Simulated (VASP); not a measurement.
# FeGe: structure and properties in VASP

What structure and properties does PBEsol + U give FeGe, and how near are they to the measured ones? The steps: full relaxation (PBEsol + U), second relaxation, density, ELF and potential (PBEsol + U), band structure (PBEsol + U), density of states (PBEsol + U), zone-centre phonons (PBEsol + U), volume scan with PBEsol + U and fit for PBEsol + U. The start is a cell from a database of measured crystal structures.

Calculated with VASP 6.6.1; PBEsol, DFT+U (Fe d 3 eV), spin-polarised from a ferromagnetic start; plane waves and PAW (Fe, Ge_d).

Experimental background.

For FeGe, cubic B20 (bulk, quoted from earlier work, 290 K), “Chiral magnetic excitations in FeGe films” (2016, arxiv:1608.03582) quotes earlier work: lattice constant a (bulk cubic lattice constant) 4.701 Å [Literature value cited for bulk FeGe].

Most raw output is cut from this account.

The database entry behind the starting cell differs from later determinations by our own check (about 0.2 % short), so it need not match the best structure at ambient conditions.

### Step 1. The structure

Before any relaxation, the start is as follows. The structure is cubic, space group P2_13 (No. 198). The conventional cell has a = 4.689 Å, b = 4.689 Å, c = 4.689 Å, α = 90.00°, β = 90.00°, γ = 90.00°. Nearest to Fe lie 7 Ge at 2.38 to 2.64 Å. Ge has 7 Fe at 2.38 to 2.64 Å nearest. Farther neighbours are not listed.

Coordinates:

```xyz
8
Lattice="4.6890 0.0000 0.0000 0.0000 4.6890 0.0000 0.0000 0.0000 4.6890" Properties=species:S:1:pos:R:3 pbc="T T T"
Fe    0.6330    0.6330    0.6330
Fe    1.7115    4.0560    2.9775
Fe    2.9775    1.7115    4.0560
Fe    4.0560    2.9775    1.7115
Ge    3.9481    3.9481    3.9481
Ge    3.0854    0.7409    1.6036
Ge    1.6036    3.0854    0.7409
Ge    0.7409    1.6036    3.0854
```

### Step 2. Full relaxation (PBEsol + U)

Properties are meant for the cell that this level of theory prefers, so cell and atoms are relaxed first (ISIF = 3) until forces and stress are small; EDIFFG sets the threshold. PBEsol restores the gradient expansion of exchange and is tuned for the cells of solids. A Hubbard U penalises fractional filling of the localised shell, which semilocal functionals favour.

Input file INCAR:

```
SYSTEM = FeGe
PREC = Accurate
ENCUT = 410
EDIFF = 1E-06
NELM = 100
ISMEAR = 0
SIGMA = 0.05
LREAL = .FALSE.
ALGO = Normal
GGA = PS
NBANDS = 58
ISPIN = 2
MAGMOM = 3 3 3 3 0 0 0 0
LDAU = .TRUE.
LDAUTYPE = 2
LDAUL = 2 -1
LDAUU = 3 0
LDAUJ = 0 0
LDAUPRINT = 1
LASPH = .TRUE.
LMAXMIX = 4
LORBIT = 11
LWAVE = .FALSE.
LCHARG = .FALSE.
KPAR = 4
IBRION = 2
NSW = 60
ISIF = 3
EDIFFG = -0.01
```

Input file POSCAR:

```
FeGe
1.0
    4.6890000000      0.0000000000      0.0000000000
    0.0000000000      4.6890000000      0.0000000000
    0.0000000000      0.0000000000      4.6890000000
Fe Ge
4 4
Direct
    0.1350000000      0.1350000000      0.1350000000
    0.3650000000      0.8650000000      0.6350000000
    0.6350000000      0.3650000000      0.8650000000
    0.8650000000      0.6350000000      0.3650000000
    0.8420000000      0.8420000000      0.8420000000
    0.6580000000      0.1580000000      0.3420000000
    0.3420000000      0.6580000000      0.1580000000
    0.1580000000      0.3420000000      0.6580000000
```

Input file KPOINTS:

```
Automatic mesh
0
Gamma
5 5 5
0 0 0
```

Potentials, in the order of the species: Fe and Ge_d (PBE family, release 64).

The run is started by

```bash
$ mpirun -np 4 vasp_std
```

Run time: 7.8 min. Hardware: 4 MPI ranks of Intel Xeon Platinum 8375C at 2.90GHz (Ice Lake), shared host; peak memory 0.99 GiB.

The magnetic state follows from one typed start and may not be the lowest. The k-mesh is coarse for a metal. A U on the itinerant d states of such a compound is hard to justify; it moves the bands at the Fermi level and favours large moments. The PAW data sets were made with PBE, which is usual practice but a small mismatch for other functionals. The run keeps the 12 symmetry operations of its start, so it cannot find a distortion of lower symmetry.

Step by step:

| step | energy less that of the first step (eV) | largest force (eV/Å) | pressure (GPa) | volume (Å³) |
| --- | --- | --- | --- | --- |
| 1 | 0.0000 | 0.3359 | 3.18 | 103.10 |
| 2 | -0.0526 | 0.1355 | 0.21 | 106.96 |
| 3 | -0.0523 | 0.0870 | -0.77 | 107.95 |
| 4 | -0.0534 | 0.1106 | -0.47 | 107.47 |
| 5 | -0.0534 | 0.1188 | -0.21 | 107.30 |
| 6 | -0.0534 | 0.1142 | -0.25 | 107.38 |
| 7 | -0.0556 | 0.0455 | -0.03 | 107.12 |
| 8 | -0.0558 | 0.0225 | 0.16 | 106.99 |
| 9 | -0.0558 | 0.0206 | 0.14 | 107.00 |
| 10 | -0.0560 | 0.0120 | 0.07 | 107.17 |
| 11 | -0.0559 | 0.0084 | -0.09 | 107.28 |

| conventional cell, symmetrised | before | after | change |
| --- | --- | --- | --- |
| a (Å) | 4.689 | 4.752 | +1.3 % |
| b (Å) | 4.689 | 4.752 | +1.3 % |
| c (Å) | 4.689 | 4.752 | +1.3 % |
| volume (Å³/atom) | 12.89 | 13.41 | +4.1 % |

The atoms that moved most (Å, as changes of fractional coordinates times the final cell):

| atom | dx | dy | dz | length |
| --- | --- | --- | --- | --- |
| Ge5 | 0.017 | 0.017 | 0.017 | 0.029 |
| Ge8 | -0.017 | 0.017 | -0.017 | 0.029 |
| Ge6 | -0.017 | -0.017 | 0.017 | 0.029 |
| Ge7 | 0.017 | -0.017 | -0.017 | 0.029 |

The relaxed structure:

```
Fe Ge
1.0
     4.75166    0.00000    0.00000
     0.00000    4.75166    0.00000
     0.00000    0.00000    4.75166
Fe Ge
4 4
Direct
  0.13453 0.13453 0.13453
  0.36547 0.86547 0.63453
  0.63453 0.36547 0.86547
  0.86547 0.63453 0.36547
  0.84553 0.84553 0.84553
  0.65447 0.15447 0.34553
  0.34553 0.65447 0.15447
  0.15447 0.34553 0.65447
```

Numbers from this step:

| Item | Value |
| --- | --- |
| electrons | 88 |
| bands | 58 |
| irreducible k-points | 11 |
| symmetry operations | 12 |
| free energy (TOTEN) | -45.81 eV |
| energy at zero smearing | -45.81 eV |
| Fermi energy | 7.805 eV |
| pressure | -0.08982 GPa |
| moment of the cell, from the last line of the log | 9.315 μB |
| metallic | yes |
| SCF cycles over all ionic steps | 91 |

Spin moment in the PAW sphere by atom:

| atom | spin moment in the PAW sphere (μB) |
| --- | --- |
| Fe1 | 2.59 |
| Fe2 | 2.59 |
| Fe3 | 2.59 |
| Fe4 | 2.59 |
| Ge5 | -0.13 |
| Ge6 | -0.13 |
| Ge7 | -0.13 |
| Ge8 | -0.13 |

It ends with a largest force of 0.008 eV/Å and a pressure of -0.09 GPa. The volume lies +4.1 % from that of the database's start.

### Step 3. Second relaxation

The basis stayed that of the start cell while the cell moved. A rerun from the cell reached resets it; the error of the finite cutoff stays.

INCAR is that of step 2.

Input file POSCAR:

```
FeGe
1.0
    4.7516557603      0.0000000000      0.0000000000
    0.0000000000      4.7516557603      0.0000000000
    0.0000000000      0.0000000000      4.7516557603
Fe Ge
4 4
Direct
    0.1345345994      0.1345345994      0.1345345994
    0.3654654006      0.8654654006      0.6345345994
    0.6345345994      0.3654654006      0.8654654006
    0.8654654006      0.6345345994      0.3654654006
    0.8455337496      0.8455337496      0.8455337496
    0.6544662504      0.1544662504      0.3455337496
    0.3455337496      0.6544662504      0.1544662504
    0.1544662504      0.3455337496      0.6544662504
```

KPOINTS is that of step 2.

The run is started by

```bash
$ mpirun -np 4 vasp_std
```

Run time: 77 s. Hardware: 4 MPI ranks; peak memory 0.95 GiB.

Little changed from the start: no atom moved by 0.005 Å and no cell edge by 0.1 %.

This step gave:

```
free energy (TOTEN)             : -45.83 eV
energy at zero smearing         : -45.83 eV
pressure                        : -0.07672 GPa
SCF cycles over all ionic steps : 17
```

It ends with a largest force of 0.008 eV/Å and a pressure of -0.08 GPa. The volume moved by under 0.01 %: the run met its threshold at the first step.

### Step 4. Density, ELF and potential (PBEsol + U)

A single point on the relaxed cell gives a clean self-consistent state, with density, ELF and potential written out.

Changes to INCAR since step 3:

```diff
@@ -23,7 +23,5 @@
 LWAVE = .FALSE.
-LCHARG = .FALSE.
-KPAR = 4
-IBRION = 2
-NSW = 60
-ISIF = 3
-EDIFFG = -0.01
+LCHARG = .TRUE.
+ISIF = 2
+LELF = .TRUE.
+LVHAR = .TRUE.
```

POSCAR is that of step 3.

KPOINTS is that of step 3.

The run is started by

```bash
$ mpirun -np 4 vasp_std
```

Run time: 81 s. Hardware: 4 MPI ranks; peak memory 0.58 GiB; 5.3 min of CPU time.

With spin, VASP writes an ELF for each channel.

This step gave:

```
SCF cycles : 17
bands      : 60
pressure   : -0.07790 GPa
```

Valence electrons inside each PAW sphere by angular momentum. Sphere charges, by row:

| atom | s (e) | p (e) | d (e) | tot (e) |
| --- | --- | --- | --- | --- |
| Fe1 | 0.377 | 0.478 | 6.369 | 7.224 |
| Fe2 | 0.377 | 0.478 | 6.369 | 7.224 |
| Fe3 | 0.377 | 0.478 | 6.369 | 7.224 |
| Fe4 | 0.377 | 0.478 | 6.369 | 7.224 |
| Ge5 | 1.15 | 1.214 | 10.09 | 12.45 |
| Ge6 | 1.15 | 1.214 | 10.09 | 12.45 |
| Ge7 | 1.15 | 1.214 | 10.09 | 12.45 |
| Ge8 | 1.15 | 1.214 | 10.09 | 12.45 |

Spin density in the ac plane at fractional y = 0.135, with atoms of Fe and Ge within 0.2 Å of it.

Ten even steps from '_' (0.0 e/Å³) to '@' (3.2 e/Å³), each cell a mean:
```
____________________________
____________________________
____________________________
____________________________
____________________________
____________________________
____________________________
____________________________
____________________________
__....______________________
..==++::____________________
--%%@@++..__________________
--##%%==____________________
__::--..____________________
```
Columns run along a (4.8 Å), rows up along c (4.8 Å). Atoms in or near the plane, at fractional coordinates: Fe at (0.13, 0.13), Ge at (0.65, 0.35).

Electrostatic potential energy in the ac plane at fractional y = 0.135, with atoms of Fe and Ge within 0.2 Å of it. With pseudopotentials it is smooth inside the atoms' cores, unlike the true potential.

Ten even steps from '0' (-49 eV) to '9' (1 eV), each cell a mean:
```
88789999999999
99999999999999
99999999999999
98889999999999
98789999999999
98889999999999
99999998656899
99999984101589
99999982000389
87779983000389
65567995212688
54357998767897
54457999999998
75568999999998
```
Columns run along a (4.8 Å; values clipped at the 3rd and 97th percentile), rows up along c (4.8 Å). Atoms in or near the plane, at fractional coordinates: Fe at (0.13, 0.13), Ge at (0.65, 0.35).

Valence density in the ac plane at fractional y = 0.135, with atoms of Fe and Ge within 0.2 Å of it. It is the smooth field of the valence electrons, not physical close to the nuclei.

Values in e/Å³, 14 rows by 14 columns, each cell a mean:
```
 0  0  0  0  0  0  0  0  0  0  0  0  0  0
 0  0  0  0  0  0  0  0  0  0  0  0  0  0
 0  0  0  0  0  0  0  0  0  0  0  0  0  0
 0  0  0  0  0  0  0  0  0  0  0  0  0  0
 0  0  0  0  0  0  0  0  0  0  0  0  0  0
 0  0  0  0  0  0  0  0  0  0  0  0  0  0
 0  0  0  0  0  0  0  0  1  1  1  0  0  0
 0  0  0  0  0  0  0  1  5  7  4  1  0  0
 0  0  0  0  0  0  0  3 10 15  9  2  0  0
 0  1  1  0  0  0  0  2  9 14  8  2  0  0
 1  3  3  2  0  0  0  1  3  5  3  1  0  0
 2  6  7  3  1  0  0  0  1  1  1  0  0  0
 2  5  6  3  1  0  0  0  0  0  0  0  0  0
 1  2  2  1  0  0  0  0  0  0  0  0  0  0
```
Columns run along a (4.8 Å), rows up along c (4.8 Å). Atoms in or near the plane, at fractional coordinates: Fe at (0.13, 0.13), Ge at (0.65, 0.35).

In this run the pressure is -0.08 GPa, small enough to go on.

### Step 5. Band structure (PBEsol + U)

Levels along the symmetry lines show where the bands peak and cross; KPOINTS_OPT computes them in the converged potential.

Changes to INCAR since step 4:

```diff
@@ -10,5 +10,5 @@
 GGA = PS
-NBANDS = 58
+NBANDS = 70
 ISPIN = 2
-MAGMOM = 3 3 3 3 0 0 0 0
+MAGMOM = 2.586 2.586 2.586 2.586 -0.134 -0.134 -0.134 -0.134
 LDAU = .TRUE.
@@ -23,5 +23,3 @@
 LWAVE = .FALSE.
-LCHARG = .TRUE.
-ISIF = 2
-LELF = .TRUE.
-LVHAR = .TRUE.
+LCHARG = .FALSE.
+KPAR = 4
```

POSCAR is that of step 4.

KPOINTS is that of step 4.

Input file KPOINTS_OPT:

```
Line mode
12
Line-mode
Reciprocal
  0.00000000   0.00000000   0.00000000 GAMMA
  0.00000000   0.50000000   0.00000000 X

  0.00000000   0.50000000   0.00000000 X
  0.50000000   0.50000000   0.00000000 M

  0.50000000   0.50000000   0.00000000 M
  0.00000000   0.00000000   0.00000000 GAMMA

  0.00000000   0.00000000   0.00000000 GAMMA
  0.50000000   0.50000000   0.50000000 R

  0.50000000   0.50000000   0.50000000 R
  0.00000000   0.50000000   0.00000000 X

  0.50000000   0.50000000   0.00000000 M
  0.50000000   0.50000000   0.50000000 R
```

The run is started by

```bash
$ mpirun -np 4 vasp_std
```

Wall time 4.7 min (4 MPI ranks); peak memory 1.4 GiB; 18 min of CPU time.

Spin-orbit coupling is off here; it would split degenerate levels.

This step gave:

```
SCF cycles : 18
bands      : 70
pressure   : -0.09911 GPa
```

Spin up. The electronic bands at the labelled points (eV, zero at the Fermi level; # counts the bands kept):

| point | #24 | #25 | #26 | #27 | #28 | #29 | #30 | #31 |
| --- | --- | --- | --- | --- | --- | --- | --- | --- |
| Γ | -2.47 | -2.47 | -2.47 | 0.58 | 0.58 | 0.58 | 1.66 | 1.66 |
| 0.45 of the way | -2.54 | -2.42 | -0.78 | -0.57 | -0.10 | 0.26 | 0.51 | 2.19 |
| X | -2.46 | -2.46 | -0.90 | -0.90 | -0.60 | -0.60 | 2.56 | 2.56 |
| 0.45 of the way | -2.41 | -2.41 | -0.91 | -0.91 | 0.46 | 0.46 | 1.25 | 1.25 |
| M | -1.53 | -1.53 | -1.49 | -1.49 | -0.08 | -0.08 | 0.75 | 0.75 |
| 0.55 of the way | -2.44 | -2.08 | -1.02 | -0.67 | -0.14 | 0.58 | 0.79 | 1.47 |
| Γ | -2.47 | -2.47 | -2.47 | 0.58 | 0.58 | 0.58 | 1.66 | 1.66 |
| 0.45 of the way | -2.22 | -2.06 | -1.56 | -0.76 | -0.23 | 1.05 | 1.24 | 2.03 |
| R | -2.41 | -2.41 | -2.41 | -2.41 | 3.59 | 3.59 | 3.59 | 3.59 |
| 0.45 of the way | -2.54 | -2.54 | -1.41 | -1.41 | 0.70 | 0.70 | 2.62 | 2.62 |
| X | -2.46 | -2.46 | -0.90 | -0.90 | -0.60 | -0.60 | 2.56 | 2.56 |
| jump to M | -1.53 | -1.53 | -1.49 | -1.49 | -0.08 | -0.08 | 0.75 | 0.75 |
| 0.45 of the way | -2.28 | -2.28 | -1.90 | -1.90 | 1.14 | 1.14 | 2.45 | 2.45 |
| R | -2.41 | -2.41 | -2.41 | -2.41 | 3.59 | 3.59 | 3.59 | 3.59 |

Of the projections kept (Fe, Ge), the largest for each band there; the rest of the weight can lie on other orbitals:

| point | #24 | #25 | #26 | #27 | #28 | #29 | #30 | #31 |
| --- | --- | --- | --- | --- | --- | --- | --- | --- |
| Γ | Fe 0.89 | Fe 0.89 | Fe 0.89 | Ge 0.55 | Ge 0.55 | Ge 0.55 | Fe 0.50 | Fe 0.50 |
| X | Fe 0.85 | Fe 0.85 | Fe 0.76 | Fe 0.76 | Fe 0.71 | Fe 0.71 | Ge 0.55 | Ge 0.55 |
| M | Fe 0.73 | Fe 0.73 | Fe 0.66 | Fe 0.66 | Fe 0.67 | Fe 0.67 | Fe 0.60 | Fe 0.60 |
| Γ | Fe 0.89 | Fe 0.89 | Fe 0.89 | Ge 0.55 | Ge 0.55 | Ge 0.55 | Fe 0.50 | Fe 0.50 |
| R | Fe 0.94 | Fe 0.94 | Fe 0.94 | Fe 0.94 | Ge 0.79 | Ge 0.79 | Ge 0.79 | Ge 0.79 |
| X | Fe 0.85 | Fe 0.85 | Fe 0.76 | Fe 0.76 | Fe 0.71 | Fe 0.71 | Ge 0.55 | Ge 0.55 |

Spin down. Electronic bands along the path, in eV, zero at the Fermi level; # counts the bands kept:

| point | #15 | #16 | #17 | #18 | #19 | #20 | #21 | #22 |
| --- | --- | --- | --- | --- | --- | --- | --- | --- |
| Γ | -1.53 | -1.26 | -1.26 | -1.26 | 0.89 | 0.89 | 0.89 | 1.29 |
| 0.45 of the way | -1.42 | -1.31 | -1.18 | -0.87 | 0.53 | 0.65 | 1.11 | 1.18 |
| X | -1.44 | -1.00 | -1.00 | -0.19 | -0.19 | 0.83 | 0.83 | 1.09 |
| 0.45 of the way | -1.13 | -0.84 | -0.84 | -0.15 | -0.15 | 0.61 | 0.61 | 1.12 |
| M | -0.65 | -0.55 | -0.55 | -0.36 | -0.36 | 0.29 | 0.29 | 1.03 |
| 0.55 of the way | -1.29 | -1.19 | -0.88 | -0.76 | 0.41 | 0.54 | 0.88 | 1.05 |
| Γ | -1.53 | -1.26 | -1.26 | -1.26 | 0.89 | 0.89 | 0.89 | 1.29 |
| 0.45 of the way | -0.96 | -0.96 | -0.90 | -0.59 | 0.32 | 0.45 | 0.87 | 0.96 |
| R | -1.17 | 0.24 | 0.24 | 0.24 | 0.24 | 0.39 | 0.39 | 0.39 |
| 0.45 of the way | -1.07 | -0.48 | -0.48 | -0.22 | -0.22 | 0.54 | 0.54 | 0.90 |
| X | -1.44 | -1.00 | -1.00 | -0.19 | -0.19 | 0.83 | 0.83 | 1.09 |
| jump to M | -0.65 | -0.55 | -0.55 | -0.36 | -0.36 | 0.29 | 0.29 | 1.03 |
| 0.45 of the way | -0.86 | -0.33 | -0.33 | -0.17 | -0.17 | 0.34 | 0.34 | 0.83 |
| R | -1.17 | 0.24 | 0.24 | 0.24 | 0.24 | 0.39 | 0.39 | 0.39 |

Of the projections kept (Fe, Ge), the largest for each band there; the rest of the weight can lie on other orbitals:

| point | #15 | #16 | #17 | #18 | #19 | #20 | #21 | #22 |
| --- | --- | --- | --- | --- | --- | --- | --- | --- |
| Γ | Fe 0.89 | Fe 0.85 | Fe 0.85 | Fe 0.85 | Fe 0.93 | Fe 0.93 | Fe 0.93 | Fe 0.99 |
| X | Fe 0.94 | Fe 0.87 | Fe 0.87 | Fe 0.92 | Fe 0.92 | Fe 0.96 | Fe 0.96 | Fe 0.96 |
| M | Fe 0.91 | Fe 0.95 | Fe 0.95 | Fe 0.92 | Fe 0.92 | Fe 0.91 | Fe 0.91 | Fe 0.95 |
| Γ | Fe 0.89 | Fe 0.85 | Fe 0.85 | Fe 0.85 | Fe 0.93 | Fe 0.93 | Fe 0.93 | Fe 0.99 |
| R | Fe 0.89 | Fe 0.96 | Fe 0.96 | Fe 0.96 | Fe 0.96 | Fe 0.90 | Fe 0.90 | Fe 0.90 |
| X | Fe 0.94 | Fe 0.87 | Fe 0.87 | Fe 0.93 | Fe 0.93 | Fe 0.96 | Fe 0.96 | Fe 0.96 |

There is no gap at this level.

### Step 6. Density of states (PBEsol + U)

Here the states are counted by energy and projected on the atoms. The mesh is finer than in the run before.

Changes to INCAR since step 5:

```diff
@@ -5,3 +5,3 @@
 NELM = 100
-ISMEAR = 0
+ISMEAR = -5
 SIGMA = 0.05
@@ -25 +25,2 @@
 KPAR = 4
+NEDOS = 2001
```

POSCAR is that of step 5.

Input file KPOINTS:

```
Automatic mesh
0
Gamma
7 7 7
0 0 0
```

The run is started by

```bash
$ mpirun -np 4 vasp_std
```

It took 2.2 min on 4 MPI ranks; peak memory 1.3 GiB; 8.6 min of CPU time.

With tetrahedra the forces and stress of a metal are not exact derivatives of the energy.

Numbers from this step:

* SCF cycles: 17
* irreducible k-points: 24
* free energy (TOTEN): -45.82 eV
* Fermi energy: 7.812 eV
* pressure: -1.495 GPa
* moment of the cell, from the last line of the log: 8.958 μB
* DOS at the Fermi level: 3.298 states/eV/cell

Spin moment in the PAW sphere by atom:

| atom | spin moment in the PAW sphere (μB) |
| --- | --- |
| Fe1 | 2.52 |
| Fe2 | 2.52 |
| Fe3 | 2.52 |
| Fe4 | 2.52 |
| Ge5 | -0.15 |
| Ge6 | -0.15 |
| Ge7 | -0.15 |
| Ge8 | -0.15 |

The density of states has structure finer than the step of the table below, so its rows give means over 0.5 eV, whole bins alone (the curve runs from -12.0 to 2.29 eV). Peaks (eV: height): total up -4.75: 14.3, -4.31: 17.9, -3.36: 14.9, -3.27: 14.9; total down -1.61: 7.22, -0.96: 6.75, 0.96: 7.57, 1.32: 12.6; Fe d up -4.75: 10.2, -4.31: 14.7, -3.36: 13.1, -3.27: 13.4; Fe d down -0.96: 4.99, -0.39: 4.94, 0.96: 6.55, 1.32: 11.4; Ge p up -5.40: 0.730, -5.04: 0.986, -4.75: 1.40, -4.44: 0.815.

States under -12.0 eV and over 2.3 eV are left out. Density of states against energy, zero at the Fermi level; means over each step; 7 of 13 lines; values in states/eV/cell:

| energy (eV) | total up | total down | Fe d up | Fe d down | Ge p up | Ge p down | Fe p up |
| --- | --- | --- | --- | --- | --- | --- | --- |
| -11.5 | 0.525 | 0.527 | 0.00836 | 0.00540 | 0.0152 | 0.0164 | 0.0240 |
| -11.0 | 0.909 | 0.989 | 0.0273 | 0.0164 | 0.0312 | 0.0352 | 0.0532 |
| -10.5 | 1.14 | 0.984 | 0.0494 | 0.0222 | 0.0394 | 0.0363 | 0.0785 |
| -10.0 | 0.300 | 0.240 | 0.0207 | 0.00786 | 0.0122 | 0.0107 | 0.0207 |
| -9.5 | 0.761 | 0.592 | 0.0675 | 0.0265 | 0.0460 | 0.0388 | 0.0387 |
| -9.0 | 1.57 | 1.42 | 0.191 | 0.0779 | 0.0900 | 0.0929 | 0.0744 |
| -8.5 | 0.941 | 0.999 | 0.153 | 0.0698 | 0.0422 | 0.0579 | 0.0413 |
| -8.0 | 0.788 | 0.721 | 0.165 | 0.0627 | 0.0232 | 0.0314 | 0.0280 |
| -7.5 | 0 | 0.412 | 0 | 0.0401 | 0 | 0.0140 | 0 |
| -7.0 | 0.185 | 0 | 0.0298 | 0 | 0.0448 | 0 | 0.00722 |
| -6.5 | 1.16 | 0.338 | 0.309 | 0.0232 | 0.261 | 0.0955 | 0.0401 |
| -6.0 | 2.40 | 0.776 | 0.899 | 0.0719 | 0.480 | 0.219 | 0.0760 |
| -5.5 | 2.28 | 1.51 | 1.08 | 0.176 | 0.400 | 0.434 | 0.0925 |
| -5.0 | 4.07 | 1.46 | 2.58 | 0.208 | 0.510 | 0.423 | 0.132 |
| -4.5 | 7.44 | 1.62 | 5.70 | 0.234 | 0.463 | 0.485 | 0.173 |
| -4.0 | 8.47 | 1.80 | 6.82 | 0.340 | 0.374 | 0.509 | 0.184 |
| -3.5 | 7.81 | 1.27 | 6.71 | 0.323 | 0.255 | 0.354 | 0.128 |
| -3.0 | 7.01 | 1.94 | 6.18 | 0.669 | 0.178 | 0.465 | 0.111 |
| -2.5 | 2.90 | 2.53 | 2.09 | 1.05 | 0.212 | 0.503 | 0.133 |
| -2.0 | 1.68 | 3.12 | 1.04 | 1.53 | 0.171 | 0.524 | 0.118 |
| -1.5 | 1.04 | 5.54 | 0.634 | 3.41 | 0.113 | 0.528 | 0.0492 |
| -1.0 | 1.78 | 5.02 | 0.923 | 3.70 | 0.257 | 0.328 | 0.0963 |
| -0.5 | 1.06 | 3.04 | 0.501 | 2.41 | 0.182 | 0.119 | 0.0643 |
| 0.0 | 1.50 | 1.81 | 0.580 | 1.50 | 0.292 | 0.0762 | 0.0945 |
| 0.5 | 1.57 | 3.52 | 0.516 | 3.02 | 0.338 | 0.0903 | 0.0901 |
| 1.0 | 1.32 | 4.81 | 0.378 | 4.19 | 0.321 | 0.101 | 0.0919 |
| 1.5 | 1.43 | 5.95 | 0.372 | 5.18 | 0.369 | 0.189 | 0.105 |
| 2.0 | 1.30 | 2.48 | 0.298 | 1.79 | 0.354 | 0.168 | 0.0985 |

The finer mesh and the other smearing move the Fermi level by +0.01 eV from the 5×5×5 run, a small shift, which tests the Fermi level alone. Of the states within 0.3 eV of the Fermi level, the largest shares in the PAW spheres are Fe d 62 % and Ge p 11 %. The rest lies in smaller channels or between the spheres.

(Part 1 of 2 ends here.)

[Lines on the potential files, build, host, timing and source positions are cut from VASP's logs without a mark.]

[Logs are printed without paths, hosts, clocks, repeated set-up lines and the standing remarks that a program may print on its own settings, such as how far it seeks lower states.]

[Hosts, paths, dates, database ids (printed as entryN), source tags and the programs' standing remarks are cut or masked in the printed files.]

[A measured line is paired with the nearest computed mode of its activity, which favours agreement.]

[In band tables of VASP the shares of atoms and orbitals are scaled to a sum of 1 inside the atoms' spheres.]
